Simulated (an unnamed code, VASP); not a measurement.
# Cross-check of TaSe2 between VASP and the unnamed code, part 2 of 2

One calculation is typed for both programs; each brings its own data sets. How far apart do they land? The cell is taken from a series of runs on this material, whose earlier steps may have relaxed, scaled, displaced or heated it; both programs get it as it stands.

VASP 6.6.1 and the unnamed code.

So far: The starting structure; the unnamed code: relaxation of cell and atoms, PBEsol; VASP: relaxation of cell and atoms, PBEsol.

## (3) VASP: relaxation of cell and atoms, PBEsol (continued)

Level of this step: PBEsol; plane waves and PAW (Ta_pv, Se) (VASP).

Numbers of over 12 decimals in the logs are rounded to 6 here.

From OUTCAR (step 3):

```text
ion  position               nearest neighbor table
   1  0.000  0.000  0.250-   5 2.58   3 2.58   5 2.58   5 2.58   3 2.58   3 2.58
   2  0.000  0.000  0.750-   4 2.58   6 2.58   4 2.58   6 2.58   4 2.58   6 2.58
   3  0.333  0.667  0.118-   1 2.58   1 2.58   1 2.58
   4  0.667  0.333  0.618-   2 2.58   2 2.58   2 2.58
   5  0.333  0.667  0.382-   1 2.58   1 2.58   1 2.58
   6  0.667  0.333  0.882-   2 2.58   2 2.58   2 2.58

  LATTYP: Found a hexagonal cell.
 ALAT       =     3.4187280000
 C/A-ratio  =     3.7080291266

 Subroutine GETGRP returns: Found 24 space group operations
 (whereof 12 operations were pure point group operations)

The static configuration has the point symmetry D_3d.
 The point group associated with its full space group is D_6h.

 Found     24 irreducible k-points:

   k-points           NKPTS =     24   k-points in BZ     NKDIM =     24   number of bands    NBANDS=     29

   dimension x,y,z NGX =    28 NGY =   28 NGZ =   96
   dimension x,y,z NGXF=    56 NGYF=   56 NGZF=  192

   ENCUT  =  500.0 eV  36.75 Ry    6.06 a.u.   6.23  6.23 23.11*2*pi/ulx,y,z

   NELECT =      46.0000    total number of electrons

 k-points in reciprocal lattice and weights: Automatic mesh
   0.00000000  0.00000000  0.00000000       0.006
   0.11111111  0.00000000  0.00000000       0.037
   0.22222222  0.00000000  0.00000000       0.037
   0.33333333 -0.00000000  0.00000000       0.037
   0.44444444  0.00000000  0.00000000       0.037
   0.11111111  0.11111111  0.00000000       0.037
   0.22222222  0.11111111  0.00000000       0.074
   0.33333333  0.11111111  0.00000000       0.074
   0.44444444  0.11111111  0.00000000       0.037
[...]
0.33333333  0.22222222  0.50000000       0.074
   0.33333333  0.33333333  0.50000000       0.012

 average (electrostatic) potential at core
       1 -38.4144       2 -38.4144       3 -53.5759       4 -53.5759       5 -53.5759
       6 -53.5759

 E-fermi :   4.1753

 k-point     1 :       0.0000    0.0000    0.0000
  band No.  band energies     occupation
    ...
     18       3.2996      2.00000
     19       3.2996      2.00000
     20       3.3466      2.00000
     21       3.3466      2.00000
     22       4.1114      1.51166
     23       4.3790     -0.05383
     24       5.4859     -0.00000
     25       7.3052     -0.00000
     26       7.3052     -0.00000
     27       7.4581     -0.00000
    ...

 k-point     2 :       0.1111    0.0000    0.0000
  band No.  band energies     occupation
    ...
     18       2.7264      2.00000
     19       2.9852      2.00000
     20       3.0828      2.00000
     21       3.1036      2.00000
     22       4.1006      1.58627
     23       4.3608     -0.03162
     24       5.0954     -0.00000
     25       6.9433     -0.00000
     26       7.2090     -0.00000
     27       7.2470     -0.00000
    ...

 k-point     3 :       0.2222    0.0000    0.0000
  band No.  band energies     occupation
    ...
     19       2.5252      2.00000
     20       2.6496      2.00000
     21       2.7818      2.00000
     22       3.7850      2.01864
     23       4.0123      1.98760
     24       4.3419      0.00396
     25       6.4232     -0.00000
     26       6.9831     -0.00000
     27       7.1913     -0.00000
     28       7.2975     -0.00000
    ...

  Total       -0.0065752     -0.0065752     -0.0247957      0.0000000      0.0000000      0.0000000
  in kB       -0.0819543     -0.0819543     -0.3090587      0.0000000      0.0000000      0.0000000
  external PRESSURE =      -0.1576558 kB  Pullay stress =       0.0000000 kB

  energy-cutoff  :      500.00
  volume of cell :      128.54
      direct lattice vectors                 reciprocal lattice vectors
     3.420555181  0.000000000  0.000000000     0.292350203  0.168788485 -0.000000000
    -1.710277591  2.962287385  0.000000000    -0.000000000  0.337576970 -0.000000000
     0.000000000  0.000000000 12.685941193     0.000000000 -0.000000000  0.078827419

 POSITION                                       TOTAL-FORCE (eV/Angst)
 -----------------------------------------------------------------------------------
      0.00000      0.00000      3.17149        -0.000000      0.000000      0.000000
     -1.71028      2.96229      9.51446         0.000000     -0.000000      0.000000
     -0.00000      1.97486      1.50049        -0.000000      0.000000     -0.004727
      1.71028      0.98743      7.84346         0.000000     -0.000000     -0.004727
     -0.00000      1.97486      4.84248        -0.000000      0.000000      0.004727
      1.71028      0.98743     11.18545         0.000000     -0.000000      0.004727
 -----------------------------------------------------------------------------------
    total drift:                               -0.000000      0.000000      0.000000

  FREE ENERGIE OF THE ION-ELECTRON SYSTEM (eV)
  ---------------------------------------------------
  free  energy   TOTEN  =       -45.4981053633 eV

  energy  without entropy=      -45.4921379566  energy(sigma->0) =      -45.49611623

 reached required accuracy - stopping structural energy minimisation

 total charge
# of ion       s       p       d       tot
------------------------------------------
    1        0.290   6.184   2.330   8.804
    2        0.290   6.184   2.330   8.804
    3        1.471   2.362   0.057   3.889
    4        1.471   2.362   0.057   3.889
    5        1.471   2.362   0.057   3.889
    6        1.471   2.362   0.057   3.889
--------------------------------------------------
tot          6.462  21.815   4.887  33.164

[... 3 further parts left out ...]
```

The k-mesh is coarse for a metal. The run keeps the 24 symmetry operations of its start, so it cannot find a distortion of lower symmetry.

## (4) Differences

Known differences besides the potentials themselves: the data sets hold 90 valence electrons in the unnamed code (on its PAW soft_1 files) and 46 in VASP; the cutoff is 420 eV in the unnamed code and 500 eV in VASP; the unnamed code makes its cores anew for this functional, VASP keeps those of its PBE data sets; the unnamed code adds a Pulay correction to the stress that steers its cell, VASP none. Total energies have different zeros and are not compared.

Both answers:

| quantity | unnamed code | VASP | difference |
| --- | --- | --- | --- |
| volume (Å³) | 128.14 | 128.54 | -0.32 % |
| edge a after relaxation, in the typed setting (Å) | 3.418 | 3.421 | -0.07 % |
| edge c after relaxation, in the typed setting (Å) | 12.663 | 12.686 | -0.18 % |

## (5) Outcome

| Item | Value |
| --- | --- |
| difference in volume (relaxation of cell and atoms, PBEsol) | -0.32 % |

**Reading.** The difference in volume is -0.32 % (relaxation of cell and atoms, PBEsol), within the 1.2 % picked in this series as the mark of a large difference, as far as the stopping tolerances let one tell. The data sets hold unlike numbers of valence electrons (90 in the unnamed code and 46 in VASP), so part of the differences may come from the potentials. How closely two codes agree says nothing of how well the functional describes the real material.

Measured cost of the runs behind these results (cell relaxation, PBEsol, TaSe2, 6 atoms, k-mesh 9×9×2), on shared hosts:

| program | cutoff | hardware | wall time |
| --- | --- | --- | --- |
| VASP | 500 eV | 2 MPI ranks of Intel Xeon Platinum 8375C at 2.90GHz (Ice Lake) | not given |
| unnamed code | 420 eV | 8 threads of Arm Neoverse V1 | 10 s |

[Lines on the potential files, build, host, timing and source positions are cut from VASP's logs without a mark.]

[Logs are printed without paths, hosts, clocks, repeated set-up lines and the standing remarks that a program may print on its own settings, such as how far it seeks lower states.]

[Hosts, paths, dates, database ids (printed as entryN), source tags and the programs' standing remarks are cut or masked in the printed files.]

[VASP runs that did not converge can be left out without a line of their own.]
